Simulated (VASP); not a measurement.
Input of a VASP 6.6.1 run:

File INCAR:

```
SYSTEM = AgB
  PREC = Accurate
  ENCUT = 520
  EDIFF = 1E-6
  ISMEAR = 0
  SIGMA = 0.1
  LREAL = .False.
  LASPH = .True.
  NELM = 100
  ALGO = Normal
  ISIF = 2
  LWAVE = .False.
  LCHARG = .False.
  GGA = PE
  NBANDS = 14
```

The input KPOINTS:

```
regular mesh
0
Gamma
  14 14 14
  0 0 0
```

The input POSCAR:

```
AgB
1.0
    2.9086403832      0.0000000000      0.0000000000
    0.0000000000      2.9086403832      0.0000000000
    0.0000000000      0.0000000000      2.9086403832
B Ag
1 1
Direct
    0.5000000000      0.5000000000      0.5000000000
    0.0000000000      0.0000000000      0.0000000000
```

Potentials or basis: VASP PAW PBE potentials, release 64 (B, Ag).

Run with:

```bash
$ cat potpaw_PBE.64/B/POTCAR potpaw_PBE.64/Ag/POTCAR > POTCAR
$ mpirun -np 1 vasp_std > vasp.out
```

Question: Estimate the pressure.

Answer: -0.2 GPa.

Question: What does it give for the band gap on the k mesh?

Answer: None (metal or under the smearing width).

Cost: the PBE single point behind this (2 atoms in its input) took 11 s of wall time on one MPI rank of Intel Xeon 6975P-C (Granite Rapids). The host was shared with other jobs, which can slow a run.
